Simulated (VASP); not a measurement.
# TaO2 (P4_2/mnm) in VASP: a series of runs

Runs on TaO2. Level: r2SCAN. Tasks: single point, relaxation of shape and atoms at fixed volume.

Program: VASP 6.6.1. These are calculated values, not measurements. Logs are shortened: lines on timing, memory, paths and dates and some standing lists are left out, and cuts for length are marked.

### Step 1. The cell of the first run

The structure is tetragonal, space group P4_2/mnm (No. 136). Conventional cell: a = 4.968 Å, b = 4.968 Å, c = 2.846 Å, α = 90.00°, β = 90.00°, γ = 90.00°. Within 2.6 Å of Ta (site symmetry mmm) lie 6 O at 2.00 to 2.08 Å. Within 2.6 Å of O (site symmetry m2m) lie 3 Ta at 2.00 to 2.08 Å.

### Step 2. Single point, r2SCAN

Contents of POSCAR:

```
TaO2
1.0
    4.9684508681      0.0000000000      0.0000000000
    0.0000000000      4.9684508681      0.0000000000
    0.0000000000      0.0000000000      2.8457178650
Ta O
2 4
Direct
    0.0000000000      0.0000000000      0.5000000000
    0.5000000000      0.5000000000      0.0000000000
    0.7155708198      0.2844291802      0.5000000000
    0.2844291802      0.7155708198      0.5000000000
    0.2155708198      0.2155708198      0.0000000000
    0.7844291802      0.7844291802      0.0000000000
```

Contents of INCAR.step1:

```
SYSTEM = TaO2
ALGO     = Normal         ! electronic algorithm
EDIFF    = 1E-4           ! SCF threshold, eV
ENCUT    = 520            ! plane-wave cutoff, eV
GGA      = PE             ! functional
ISMEAR   = 0              ! smearing method
LASPH    = .TRUE.         ! aspherical terms in the spheres
LCHARG   = .FALSE.        ! write CHGCAR
LREAL    = .FALSE.        ! projectors in reciprocal space
LWAVE    = .TRUE.         ! write WAVECAR
NBANDS   = 32             ! bands
NELM     = 60             ! most SCF steps
PREC     = Accurate       ! precision mode
SIGMA    = 0.15           ! smearing width, eV
```

Contents of INCAR.step2:

```
SYSTEM = TaO2
ALGO     = Normal         ! electronic algorithm
EDIFF    = 1E-6           ! SCF threshold, eV
ENCUT    = 520            ! plane-wave cutoff, eV
ISIF     = 2              ! what is computed and relaxed
ISMEAR   = 0              ! smearing method
ISTART   = 1            
LASPH    = .TRUE.         ! aspherical terms in the spheres
LCHARG   = .FALSE.        ! write CHGCAR
LMIXTAU  = .TRUE.       
LREAL    = .FALSE.        ! projectors in reciprocal space
LWAVE    = .FALSE.        ! write WAVECAR
METAGGA  = R2SCAN         ! meta-GGA
NBANDS   = 32             ! bands
NELM     = 60             ! most SCF steps
PREC     = Accurate       ! precision mode
SIGMA    = 0.15           ! smearing width, eV
```

Contents of KPOINTS:

```
k-points
0
G
  10 10 16
  0 0 0
```

Potentials or basis: VASP PAW PBE potentials, release 64 (Ta_pv, O).

Command:

```
$ cat potpaw_PBE.64/Ta_pv/POTCAR potpaw_PBE.64/O/POTCAR > POTCAR
$ cp INCAR.step1 INCAR
$ mpirun -np 1 vasp_std > vasp.out
$ cp INCAR.step2 INCAR
$ mpirun -np 1 vasp_std > vasp.out
```

OUTCAR:

```text
SYSTEM = TaO2
   EDIFF = 1E-6
   ENCUT = 520
   ISIF = 2
   ISMEAR = 0
   ISTART = 1
   LASPH = .TRUE.
   LREAL = .FALSE.
   METAGGA = R2SCAN
   NELM = 60
   PREC = Accurate

 ion  position               nearest neighbor table
   1  0.000  0.000  0.500-   3 2.00   4 2.00   5 2.08   6 2.08   5 2.08   6 2.08
   2  0.500  0.500  0.000-   5 2.00   6 2.00   3 2.08   4 2.08   3 2.08   4 2.08
   3  0.716  0.284  0.500-   1 2.00   2 2.08   2 2.08
   4  0.284  0.716  0.500-   1 2.00   2 2.08   2 2.08
   5  0.216  0.216  0.000-   2 2.00   1 2.08   1 2.08
   6  0.784  0.784  0.000-   2 2.00   1 2.08   1 2.08

  LATTYP: Found a simple tetragonal cell.
 ALAT       =     4.9684508681
 C/A-ratio  =     0.5727575738

  Lattice vectors:

 A1 = (   4.9684508681,   0.0000000000,   0.0000000000)
 A2 = (   0.0000000000,   4.9684508681,   0.0000000000)
 A3 = (   0.0000000000,   0.0000000000,   2.8457178650)

Analysis of symmetry for initial positions (statically):
=====================================================================
 Subroutine PRICEL returns:
 Original cell was already a primitive cell.

 Routine SETGRP: Setting up the symmetry group for a
 simple tetragonal supercell.

 Subroutine GETGRP returns: Found 16 space group operations
 (whereof  8 operations were pure point group operations)
 out of a pool of 16 trial point group operations.

The static configuration has the point symmetry D_2h.
 The point group associated with its full space group is D_4h.

Analysis of symmetry for dynamics (positions and initial velocities):
=====================================================================
 Subroutine PRICEL returns:
 Original cell was already a primitive cell.

 Routine SETGRP: Setting up the symmetry group for a
 simple tetragonal supercell.

 Subroutine GETGRP returns: Found 16 space group operations
 (whereof  8 operations were pure point group operations)
 out of a pool of 16 trial point group operations.

The dynamic configuration has the point symmetry D_2h.
 The point group associated with its full space group is D_4h.

 Subroutine INISYM returns: Found 16 space group operations
 (whereof  8 operations are pure point group operations),
 and found     1 'primitive' translations

----------------------------------------------------------------------------------------

[... 96 lines left out ...]
   LSORBIT =      F    spin-orbit coupling
   LASPH  =      T    aspherical Exc in radial PAW
   ENCUT  =  520.0 eV  38.22 Ry    6.18 a.u.   9.24  9.24  5.29*2*pi/ulx,y,z
   NELM   =     60;   NELMIN=  2; NELMDL=  0     # of ELM steps
   EDIFF  = 0.1E-05   stopping-criterion for ELM
   LREAL  =      F    real-space projection
   EDIFFG = 0.1E-04   stopping-criterion for IOM
   NSW    =      0    number of steps for IOM
   IBRION =     -1    ionic relax: 0-MD 1-quasi-New 2-CG
   NFREE  =      0    steps in history (QN), initial steepest desc. (CG)
   ISIF   =      2    stress and relaxation
   ISYM   =      2    0-nonsym 1-usesym 2-fastsym
   POTIM  = 0.5000    time-step for ionic-motion
   TEBEG  =    0.0;   TEEND  =   0.0 temperature during run
   PSTRESS=    0.0 pullay stress
   NELECT =      46.0000    total number of electrons
   NUPDOWN=      -1.0000    fix difference up-down
   EMIN   =  10.00;   EMAX   =-10.00  energy-range for DOS
   EFERMI =   0.00;   METHOD = LEGACY
   ISMEAR =     0;   SIGMA  =   0.15  broadening in eV -4-tet -1-fermi 0-gaus
   EFERMI_NEDOS =   21; number of points for ismear=-14 and -15
   IALGO  =     38    algorithm
   IMIX   =      4    mixing-type and parameters
     AMIX     =   0.40;   BMIX     =  1.00
     AMIX_MAG =   1.60;   BMIX_MAG =  1.00
  volume/ion in A,a.u.               =      11.71        79.01
  Fermi-wavevector in a.u.,A,eV,Ry     =   1.421618  2.686468 27.497333  2.020997
  Thomas-Fermi vector in A             =   2.542408
   LORBIT       =      0    0 simple, 1 ext, 2 COOP (PROOUT), +10 PAW based schemes
   METAGGA = R2SCAN    functional components
   LHFCALC =     F    Hartree Fock is set to
   AEXX    =    0.0000 exact exchange contribution
   IVDW    =     0    specifies the selected vdW correction
   LEPSILON=     F    determine dielectric tensor
   LRPA    =     F    only Hartree local field effects (RPA)
 non-spin polarized calculation
 Gauss-broadening in eV      SIGMA  =   0.15
  energy-cutoff  :      520.00
  volume of cell :       70.25
 maximum number of plane-waves:      1912
 NGX is ok and might be reduce to    40
   NGX = 19   NGY = 19   NGZ = 11

 number of electron      46.0000002 magnetization

 Free energy of the ion-electron system (eV)
  ---------------------------------------------------
  ext. energy  EPLUGINS =         0.00000000
  ---------------------------------------------------
  free energy    TOTEN  =      -137.90054940 eV

  energy without entropy =     -137.87575209  energy(sigma->0) =     -137.88815074

 E-fermi :   5.7037     XC(G=0): -12.2100

 val. band max:        5.6926891140   @ k =   0.4000   0.0000   0.1875
 cond. band min:       5.7049326425   @ k =   0.3000   0.1000   0.3750
 fundamental gap:      0.0122435285
 Fermi energy:         5.7037067624

 k-point     1 :       0.0000    0.0000    0.0000
  band No.  band energies     occupation
      1     -32.2998      2.00000
      2     -32.2998      2.00000
      3     -31.9625      2.00000
      4     -31.9625      2.00000
      5     -31.5687      2.00000
      6     -31.5390      2.00000
[... 829 lines left out ...]
     31      11.7404      0.00000
     32      11.7593      0.00000

 [... further k-points ...]
[... 5 lines left out ...]
  --------------------------------------------------------------------------------------
  -------------------------------------------------------------------------------------
  Total        0.4390837      0.4390837      0.8157721      0.0000000      0.0000000      0.0000000
  in kB       10.0143790     10.0143790     18.6056811      0.0000000      0.0000000      0.0000000
  external PRESSURE =      12.8781464 kB  Pullay stress =       0.0000000 kB

 VOLUME and BASIS-vectors are now :
 -----------------------------------------------------------------------------
  energy-cutoff  :      520.00
  volume of cell :       70.25
      direct lattice vectors                 reciprocal lattice vectors
     4.968450868  0.000000000  0.000000000     0.201269979  0.000000000  0.000000000
     0.000000000  4.968450868  0.000000000     0.000000000  0.201269979  0.000000000
     0.000000000  0.000000000  2.845717865     0.000000000  0.000000000  0.351405180

 POSITION                                       TOTAL-FORCE (eV/Angst)
 -----------------------------------------------------------------------------------
      0.00000      0.00000      1.42286        -0.000000     -0.000000      0.000000
      2.48423      2.48423      0.00000        -0.000000     -0.000000      0.000000
      3.55528      1.41317      1.42286        -0.037153      0.037153     -0.000000
      1.41317      3.55528      1.42286         0.037153     -0.037153      0.000000
      1.07105      1.07105      0.00000        -0.037153     -0.037153      0.000000
      3.89740      3.89740      0.00000         0.037153      0.037153     -0.000000
 -----------------------------------------------------------------------------------
    total drift:                                0.000000     -0.000000      0.000000

  FREE ENERGIE OF THE ION-ELECTRON SYSTEM (eV)
  ---------------------------------------------------
  free  energy   TOTEN  =      -137.9005493966 eV

  energy  without entropy=     -137.8757520893  energy(sigma->0) =     -137.88815074
```

OSZICAR.step1:

```text
N       E                     dE             d eps       ncg     rms          rms(c)
DAV:   1     0.413633147292E+03    0.41363E+03   -0.25975E+04 12096   0.148E+03
DAV:   2    -0.422427498177E+02   -0.45588E+03   -0.43866E+03 14792   0.424E+02
DAV:   3    -0.684698535142E+02   -0.26227E+02   -0.25945E+02 15096   0.101E+02
DAV:   4    -0.687964843254E+02   -0.32663E+00   -0.32592E+00 14408   0.121E+01
DAV:   5    -0.688016327513E+02   -0.51484E-02   -0.51462E-02 15648   0.130E+00    0.399E+01
DAV:   6    -0.591425992090E+02    0.96590E+01   -0.44906E+01 14184   0.424E+01    0.159E+01
DAV:   7    -0.589644781988E+02    0.17812E+00   -0.22690E+00 13848   0.937E+00    0.112E+01
DAV:   8    -0.589081935693E+02    0.56285E-01   -0.37854E-01 14912   0.499E+00    0.296E+00
DAV:   9    -0.588943932281E+02    0.13800E-01   -0.31032E-02 14120   0.135E+00    0.234E-01
DAV:  10    -0.588941186935E+02    0.27453E-03   -0.62816E-03 15024   0.531E-01    0.785E-02
DAV:  11    -0.588940895835E+02    0.29110E-04   -0.29815E-04 11864   0.114E-01
   1 F= -.58894090E+02 E0= -.58881348E+02  d E =-.254834E-01
```

It took 8.3 min on 1 thread of Intel Xeon 6975P-C (Granite Rapids), shared host; peak memory 0.45 GiB.

What came out:

```
Free energy            : -137.9005 eV
Pressure               : 1.3 GPa
Largest force          : 0.053 eV/Å
Band gap on the k mesh : zero (bands 23 and 24 overlap by 3.06 eV)
```

Forces on the atoms (eV/Å):
```
Ta   0.000  0.000  0.000
Ta   0.000  0.000  0.000
O   -0.037  0.037  0.000
O    0.037 -0.037  0.000
O   -0.037 -0.037  0.000
O    0.037  0.037  0.000
```

Caveat: the PAW data sets were made with another functional, which shifts forces and pressure a little; spin-orbit coupling is left out, which moves the levels of the heavy elements.

### Step 3. Relaxation of shape and atoms at fixed volume, r2SCAN (11.01 Å³/atom)

This run uses another cell than the first one, of 11.01 Å³/atom.

Contents of POSCAR:

```
TaO2
1.0
    4.8709573345      0.0000000000      0.0000000000
    0.0000000000      4.8709573345      0.0000000000
    0.0000000000      0.0000000000      2.7831271105
Ta O
2 4
Direct
    0.0000000000      0.0000000000      0.5000000000
    0.5000000000      0.5000000000      0.0000000000
    0.7161080197      0.2838919803      0.5000000000
    0.2838919803      0.7161080197      0.5000000000
    0.2161080197      0.2161080197      0.0000000000
    0.7838919803      0.7838919803      0.0000000000
```

Contents of INCAR.step1:

```
PREC     = Accurate       # precision mode
ENCUT    = 600            # plane-wave cutoff, eV
ISMEAR   = 0              # smearing method
SIGMA    = 0.1            # smearing width, eV
LREAL    = F              # projectors in reciprocal space
LASPH    = T              # aspherical terms in the spheres
NELM     = 100            # most SCF steps
GGA      = PE             # functional
ALGO     = Normal         # electronic algorithm
EDIFF    = 1E-4           # SCF threshold, eV
LWAVE    = T              # write WAVECAR
LCHARG   = F              # write CHGCAR
KPAR     = 4
```

Contents of INCAR.step2:

```
PREC     = Accurate       # precision mode
ENCUT    = 600            # plane-wave cutoff, eV
EDIFF    = 1E-6           # SCF threshold, eV
ISMEAR   = 0              # smearing method
SIGMA    = 0.1            # smearing width, eV
LREAL    = F              # projectors in reciprocal space
LASPH    = T              # aspherical terms in the spheres
NELM     = 100            # most SCF steps
ALGO     = Normal         # electronic algorithm
ISIF     = 4              # what is computed and relaxed
LWAVE    = F              # write WAVECAR
LCHARG   = F              # write CHGCAR
METAGGA  = R2SCAN         # meta-GGA
LMIXTAU  = T            
IBRION   = 2              # ionic algorithm
NSW      = 50             # ionic steps
EDIFFG   = -0.01          # ionic threshold
ISTART   = 1            
KPAR     = 4
```

Contents of KPOINTS:

```
regular mesh
0
Gamma
  8 8 12
```

Potentials or basis: VASP PAW PBE potentials, release 64 (Ta_pv, O).

Command:

```
$ cat potpaw_PBE.64/Ta_pv/POTCAR potpaw_PBE.64/O/POTCAR > POTCAR
$ cp INCAR.step1 INCAR
$ mpirun -np 4 vasp_std > vasp.out
$ cp INCAR.step2 INCAR
$ mpirun -np 4 vasp_std > vasp.out
```

It took 16 min on 4 MPI ranks of Oxide Virtual Turin-like, shared host; peak memory 0.32 GiB.

Results (log left out):

```
Free energy               : -137.6286 eV
Energy gained by relaxing : 0.1 meV/atom
Ionic steps               : 4
Pressure after relaxing   : 21.2 GPa
Band gap on the k mesh    : zero (bands 23 and 24 overlap by 3.34 eV)
```

Stress tensor (GPa, compression positive):
```
21.17  0.00  0.00
 0.00 21.17  0.00
 0.00  0.00 21.25
```

Step by step:
```tsv
step	energy change (eV)	largest force (eV/Å)	pressure (GPa)	volume (Å³)
1	0.0000	0.0723	21.28	66.03
2	-0.0004	0.0300	21.21	66.03
3	-0.0004	0.0057	21.23	66.03
4	-0.0005	0.0007	21.20	66.03
```

Final structure:
```xyz
6
Lattice="4.8745 0.0000 0.0000 0.0000 4.8745 0.0000 0.0000 0.0000 2.7790" Properties=species:S:1:pos:R:3 pbc="T T T"
Ta    4.8745    4.8745    1.3895
Ta    2.4373    2.4373    2.7790
O     3.4929    1.3816    1.3895
O     1.3816    3.4929    1.3895
O     1.0557    1.0557    2.7790
O     3.8189    3.8189    0.0000
```

Levels at points of the mesh, in eV from the Fermi level:
```tsv
k point	band 21	band 22	band 23	band 24	band 25	band 26	band 27
(0.00, 0.00, 0.00)	-4.26	-3.74	-2.24	-1.78	0.55	2.10	2.10
(0.50, 0.00, 0.00)	-4.56	-4.56	-1.14	-1.14	2.61	2.61	3.04
(0.50, 0.50, 0.00)	-4.61	-4.61	-2.06	-2.06	2.17	2.17	3.08
(0.00, 0.00, 0.50)	-5.08	-5.08	1.27	1.27	1.93	1.93	4.80
(0.50, 0.00, 0.50)	-4.98	-4.98	-0.54	-0.54	2.52	2.52	4.87
(0.50, 0.50, 0.50)	-4.50	-4.50	0.75	0.75	1.37	1.37	4.79
```

Caveat: the PAW data sets were made with another functional, which shifts forces and pressure a little; spin-orbit coupling is left out, which moves the levels of the heavy elements.
